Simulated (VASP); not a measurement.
# SrB6: what each functional gives, and what it costs, part 2 of 2

Aim: compute the gap of SrB6 from the cheapest level upwards and hold each value against experiment. LASPH is on for some levels and off for others; the table marks which. The start is a computed cell from the Materials Project.

VASP 6.6.1, plane waves and PAW; the level of theory is named at each step.

So far, least gap on mesh and path (eV): step 5 (bands, level TB-mBJ, k 3×3×3) 0.176.

## Step 9: Bands with HSE06, k 3×3×3

This step: HSE06; plane waves and PAW (Sr_sv, B) (VASP 6.6.1).

HSE06 mixes in a quarter of exact exchange at short range, at far higher cost; in semiconductors this cures much of the gap error, while metals seldom gain.

File INCAR:

```
SYSTEM = SrB6
PREC = Accurate
ENCUT = 420
EDIFF = 1E-06
NELM = 100
ISMEAR = 0
SIGMA = 0.02
LREAL = .FALSE.
ALGO = Normal
LHFCALC = .TRUE.
AEXX = 0.25
GGA = PE
HFSCREEN = 0.2
LASPH = .TRUE.
NBANDS = 21
PRECFOCK = Fast
LORBIT = 11
LWAVE = .FALSE.
LCHARG = .FALSE.
KPAR = 2
```

File POSCAR:

```
SrB6
1.0
    4.1902060500      0.0000000000      0.0000000000
    0.0000000000      4.1902060500      0.0000000000
    0.0000000000      0.0000000000      4.1902060500
Sr B
1 6
Direct
    0.0000000000      0.0000000000      0.0000000000
    0.2031388100      0.5000000000      0.5000000000
    0.5000000000      0.5000000000      0.7968611900
    0.5000000000      0.5000000000      0.2031388100
    0.5000000000      0.2031388100      0.5000000000
    0.5000000000      0.7968611900      0.5000000000
    0.7968611900      0.5000000000      0.5000000000
```

File KPOINTS:

```
Automatic mesh
0
Gamma
3 3 3
0 0 0
```

File KPOINTS_OPT:

```
Line mode
6
Line-mode
Reciprocal
  0.00000000   0.00000000   0.00000000 GAMMA
  0.00000000   0.50000000   0.00000000 X

  0.00000000   0.50000000   0.00000000 X
  0.50000000   0.50000000   0.00000000 M

  0.50000000   0.50000000   0.00000000 M
  0.00000000   0.00000000   0.00000000 GAMMA

  0.00000000   0.00000000   0.00000000 GAMMA
  0.50000000   0.50000000   0.50000000 R

  0.50000000   0.50000000   0.50000000 R
  0.00000000   0.50000000   0.00000000 X

  0.50000000   0.50000000   0.00000000 M
  0.50000000   0.50000000   0.50000000 R
```

Potentials, in the order of the species: Sr_sv and B (PBE family, release 64).

The run starts from files that an earlier step left in the folder.

Started as:

```sh
mpirun -np 8 vasp_std
```

It took 1.7 min on 8 MPI ranks of AMD EPYC 7R43, shared host; peak memory 1.6 GiB.

The k-mesh is coarse for exact exchange; levels may shift by about 0.1 eV on a finer one.

The electronic bands at the labelled points (eV, zero at the valence-band top; v1 is the highest filled band, c1 the lowest empty one):

```csv
point,v4,v3,v2,v1,c1,c2,c3,c4
Γ,-6.06,-0.39,-0.39,-0.39,3.53,3.53,3.53,4.91
0.40 of the way,-4.33,-1.27,-1.27,-0.27,1.91,4.41,4.41,5.29
X,-2.39,-2.39,-2.05,0.00,0.43,4.38,4.38,5.31
0.40 of the way,-3.59,-2.60,-1.88,-1.22,1.61,4.24,5.98,6.22
M,-2.97,-2.97,-1.71,-1.71,4.12,4.12,6.15,6.24
0.40 of the way,-3.13,-2.86,-2.36,-1.63,3.02,3.20,6.15,6.49
Γ,-6.06,-0.39,-0.39,-0.39,3.53,3.53,3.53,4.91
0.40 of the way,-3.92,-2.38,-2.38,-1.70,3.96,3.96,4.50,6.33
R,-4.23,-1.28,-1.28,-1.28,6.20,6.25,7.80,7.80
0.60 of the way,-3.63,-3.40,-1.94,-1.66,2.75,5.03,5.99,6.19
X,-2.39,-2.39,-2.05,0.00,0.43,4.38,4.38,5.31
jump to M,-2.97,-2.97,-1.71,-1.71,4.12,4.12,6.15,6.24
0.60 of the way,-3.90,-2.59,-1.35,-1.35,6.27,6.27,6.28,7.05
R,-4.23,-1.28,-1.28,-1.28,6.20,6.25,7.80,7.80
```

Of the projections kept (Sr, B), the largest for each band there; the rest of the weight can lie on other orbitals:

```csv
point,v4,v3,v2,v1,c1,c2,c3,c4
Γ,B 0.97,B 0.93,B 0.93,B 0.93,B 1.00,B 1.00,B 1.00,Sr 0.75
X,B 0.96,B 0.96,B 0.99,B 1.00,B 0.57,B 0.64,B 0.64,B 0.60
M,B 0.91,B 0.91,B 1.00,B 1.00,B 0.89,B 0.89,Sr 0.51,Sr 0.87
Γ,B 0.97,B 0.93,B 0.93,B 0.93,B 1.00,B 1.00,B 1.00,Sr 0.75
R,B 0.90,B 1.00,B 1.00,B 1.00,B 1.00,Sr 1.00,Sr 0.84,Sr 0.84
X,B 0.96,B 0.96,B 0.99,B 1.00,B 0.57,B 0.64,B 0.64,B 0.60
```

The gap is 0.43 eV, direct at X. LDA gave none; this run took 11 times the core time, on fewer points of the path. The gap lies -0.72 eV from the measured 1.15 eV.

## Step 10: Bands with HSEsol, k 3×3×3

This step: HSEsol; plane waves and PAW (Sr_sv, B) (VASP 6.6.1).

HSEsol is the screened hybrid built on PBEsol.

Changes to INCAR since step 9:

```diff
@@ -11,3 +11,3 @@
 AEXX = 0.25
-GGA = PE
+GGA = PS
 HFSCREEN = 0.2
```

POSCAR is that of step 9.

KPOINTS is that of step 9.

KPOINTS_OPT is that of step 9.

Started as:

```sh
mpirun -np 8 vasp_std
```

It took 99 s on 8 MPI ranks; peak memory 1.7 GiB; 13 min of CPU time.

Electronic bands along the path, in eV, zero at the valence-band top; v1 is the highest filled band, c1 the lowest empty one:

```csv
point,v4,v3,v2,v1,c1,c2,c3,c4
Γ,-6.04,-0.40,-0.40,-0.40,3.52,3.52,3.52,4.83
0.40 of the way,-4.32,-1.27,-1.27,-0.27,1.86,4.40,4.40,5.21
X,-2.39,-2.39,-2.04,0.00,0.36,4.35,4.35,5.22
0.40 of the way,-3.61,-2.61,-1.88,-1.22,1.55,4.20,5.95,6.14
M,-2.99,-2.99,-1.70,-1.70,4.07,4.07,6.13,6.17
0.40 of the way,-3.13,-2.85,-2.37,-1.63,2.97,3.15,6.09,6.44
Γ,-6.04,-0.40,-0.40,-0.40,3.52,3.52,3.52,4.83
0.40 of the way,-3.91,-2.40,-2.40,-1.70,3.90,3.90,4.49,6.28
R,-4.24,-1.28,-1.28,-1.28,6.14,6.18,7.76,7.76
0.60 of the way,-3.61,-3.41,-1.94,-1.66,2.70,5.00,5.92,6.16
X,-2.39,-2.39,-2.04,0.00,0.36,4.35,4.35,5.22
jump to M,-2.99,-2.99,-1.70,-1.70,4.07,4.07,6.13,6.17
0.60 of the way,-3.91,-2.59,-1.34,-1.34,6.24,6.24,6.26,6.95
R,-4.24,-1.28,-1.28,-1.28,6.14,6.18,7.76,7.76
```

Of the projections kept (Sr, B), the largest for each band there; the rest of the weight can lie on other orbitals:

```csv
point,v4,v3,v2,v1,c1,c2,c3,c4
Γ,B 0.97,B 0.93,B 0.93,B 0.93,B 1.00,B 1.00,B 1.00,Sr 0.74
X,B 0.96,B 0.96,B 0.99,B 1.00,B 0.57,B 0.64,B 0.64,B 0.60
M,B 0.91,B 0.91,B 1.00,B 1.00,B 0.88,B 0.88,Sr 0.51,Sr 0.87
Γ,B 0.97,B 0.93,B 0.93,B 0.93,B 1.00,B 1.00,B 1.00,Sr 0.74
R,B 0.89,B 1.00,B 1.00,B 1.00,Sr 1.00,B 1.00,Sr 0.84,Sr 0.84
X,B 0.96,B 0.96,B 0.99,B 1.00,B 0.57,B 0.64,B 0.64,B 0.60
```

The gap is 0.36 eV, direct at X. LDA gave none; this run took 11 times the core time, on fewer points of the path. The gap lies -0.79 eV from the measured 1.15 eV.

## Step 11: Bands with PBEsol + SOC

This step: PBEsol, spin-orbit coupling; plane waves and PAW (Sr_sv, B) (VASP 6.6.1).

Spin-orbit coupling needs spinors and the noncollinear program, where each band holds one electron.

File INCAR:

```
SYSTEM = SrB6
PREC = Accurate
ENCUT = 420
EDIFF = 1E-06
NELM = 100
ISMEAR = 0
SIGMA = 0.02
LREAL = .FALSE.
ALGO = Normal
GGA = PS
LNONCOLLINEAR = .TRUE.
MAGMOM = 0 0 0 0 0 0 0 0 0 0 0 0 0 0 0 0 0 0 0 0 0
NBANDS = 42
GGA_COMPAT = .FALSE.
LASPH = .TRUE.
LSORBIT = .TRUE.
LORBIT = 11
LWAVE = .FALSE.
LCHARG = .FALSE.
KPAR = 8
```

POSCAR is that of step 10.

File KPOINTS:

```
Automatic mesh
0
Gamma
5 5 5
0 0 0
```

Changes to KPOINTS_OPT since step 10:

```diff
@@ -1,3 +1,3 @@
 Line mode
-6
+12
 Line-mode
```

Started as:

```sh
mpirun -np 8 vasp_ncl
```

The job ended after 52 s (8 MPI ranks; peak memory 2 GiB).

LASPH is switched on together with spin-orbit coupling, so the change from the scalar run holds both.

The electronic bands at the labelled points (eV, zero at the Fermi level; # counts the bands kept):

```csv
point,#13,#14,#15,#16,#17,#18,#19,#20
Γ,-0.35,-0.35,-0.35,-0.35,-0.34,-0.34,2.77,2.77
0.55 of the way,-1.54,-1.54,-1.53,-1.53,-0.14,-0.14,0.68,0.68
X,-2.12,-2.12,-1.67,-1.67,-0.16,-0.16,0.03,0.03
0.45 of the way,-2.39,-2.39,-1.51,-1.51,-1.33,-1.33,1.21,1.21
M,-2.69,-2.69,-1.37,-1.37,-1.37,-1.37,3.30,3.30
0.45 of the way,-2.66,-2.66,-2.00,-2.00,-1.22,-1.22,2.23,2.23
Γ,-0.35,-0.35,-0.35,-0.35,-0.34,-0.34,2.77,2.77
0.45 of the way,-2.47,-2.47,-2.45,-2.45,-1.87,-1.87,3.41,3.41
R,-1.00,-1.00,-1.00,-1.00,-1.00,-1.00,5.35,5.35
0.55 of the way,-2.76,-2.76,-1.98,-1.98,-1.29,-1.29,2.51,2.51
X,-2.12,-2.12,-1.67,-1.67,-0.16,-0.16,0.03,0.03
jump to M,-2.69,-2.69,-1.37,-1.37,-1.37,-1.37,3.30,3.30
0.55 of the way,-2.47,-2.47,-1.08,-1.08,-1.08,-1.08,5.00,5.00
R,-1.00,-1.00,-1.00,-1.00,-1.00,-1.00,5.35,5.35
```

Of the projections kept (Sr, B), the largest for each band there; the rest of the weight can lie on other orbitals:

```csv
point,#13,#14,#15,#16,#17,#18,#19,#20
Γ,B 0.93,B 0.93,B 0.93,B 0.93,B 0.93,B 0.93,B 1.00,B 1.00
X,B 0.96,B 0.96,B 0.99,B 0.99,B 0.57,B 0.57,B 1.00,B 1.00
M,B 0.90,B 0.90,B 1.00,B 1.00,B 1.00,B 1.00,B 0.88,B 0.88
Γ,B 0.93,B 0.93,B 0.93,B 0.93,B 0.93,B 0.93,B 1.00,B 1.00
R,B 1.00,B 1.00,B 1.00,B 1.00,B 1.00,B 1.00,B 1.00,B 1.00
X,B 0.96,B 0.96,B 0.99,B 0.99,B 0.57,B 0.57,B 1.00,B 1.00
```

There is no gap at this level; the bands overlap by 0.05 eV. Experiment finds 1.15 eV.

## Step 12: The ladder as a table

This step: ladder of functionals on one cell; plane waves and PAW (VASP 6.6.1).

This step runs nothing: it gathers the runs above.

A gap of 0 means none; cost is the wall time of each run, as given at its step, times its ranks, without the set-up around it; LASPH differs between rows, which moves results and costs too. Results by level, by row:

```csv
level,gap (eV),least direct gap (eV),pressure (GPa),cost (core minutes),LASPH
LDA,0,-,-4.8,1.23,off
PBEsol,0,-,-1.05,1.41,off
r2SCAN,0,-,0.45,4,on
TB-mBJ,0.176,0.176,-,3.33,on
TPSS,0,-,0.75,4.53,on
AM05,0,-,-0.73,1.25,off
HSE06,0.426,0.426,-,13.3,on
HSEsol,0.355,0.355,-,13.2,on
PBEsol + SOC,0,-,-1.41,6.93,on
```

## Step 13: What came out

| Quantity | Value |
| --- | --- |
| gap, LDA | none |
| gap, PBEsol | none |
| gap, r2SCAN | none |
| gap, TB-mBJ | 0.176 eV |
| gap, TPSS | none |
| gap, AM05 | none |
| gap, HSE06 | 0.426 eV |
| gap, HSEsol | 0.355 eV |
| gap, PBEsol + SOC | none |

For SrB6, without spin-orbit coupling, the functional decides between no gap (LDA) and 0.426 eV (HSE06), while across these levels the cost spans a factor of 11. No level that was run brings the gap within 0.15 eV of experiment (a bound picked here). The measured gap holds spin-orbit coupling, which only the runs so named include; it raises a p-like valence top, so a match without it is partly luck. In most such crystals zero-point and thermal motion narrow the gap, so the static value to match lies above the measured one, and levels a little over it fare better than the table shows. HSE06 gives 0.43 eV where PBEsol gives none, at about 9.4 times the core time, though on fewer points of the path. TB-mBJ lands -0.25 eV from HSE06 at 25 % of its cost. LDA, PBEsol, r2SCAN, TPSS, AM05 and PBEsol + SOC give no gap, while the others do. A closed gap counts as 0 beside experiment, though overlapping or inverted bands miss by more. All levels use one geometry, and one mesh but for spin-orbit runs, kept coarse to afford the hybrids, so no gap here is fully converged. Costs come from a shared host, and the hybrids use PRECFOCK = Fast. These are single-particle gaps of a static lattice, without excitons or temperature. LASPH is on for some levels and off for others, so differences between them are not the functional's alone. The spin-orbit shifts include the switch to LASPH.

Computed beside measured:

```
                 quantity  measured              LDA           PBEsol           r2SCAN           TB-mBJ            HSE06           HSEsol  PBEsol + spin-orbit
band gap (least gap) (eV)      1.15  0.00 (-1.15 eV)  0.00 (-1.15 eV)  0.00 (-1.15 eV)  0.18 (-0.97 eV)  0.43 (-0.72 eV)  0.36 (-0.79 eV)      0.00 (-1.15 eV)
```

Measured values from arxiv:cond-mat/0107429 (2001).

How well it matches: For the band gap, of the levels listed nearest comes HSE06 (-0.72 eV, a clear miss) and farthest LDA (-1.15 eV, a clear miss). Local and semilocal functionals usually give gaps below the measured ones. Zero-point and thermal motion shift the measured gap. No cell relaxation is part of this session.

[Lines on the potential files, build, host, timing and source positions are cut from VASP's logs without a mark.]

[Logs are printed without paths, hosts, clocks, repeated set-up lines and the standing remarks that a program may print on its own settings, such as how far it seeks lower states.]

[Hosts, paths, dates, database ids (printed as entryN), source tags and the programs' standing remarks are cut or masked in the printed files.]

[A measured line is paired with the nearest computed mode of its activity, which favours agreement.]

[In band tables of VASP the shares of atoms and orbitals are scaled to a sum of 1 inside the atoms' spheres.]
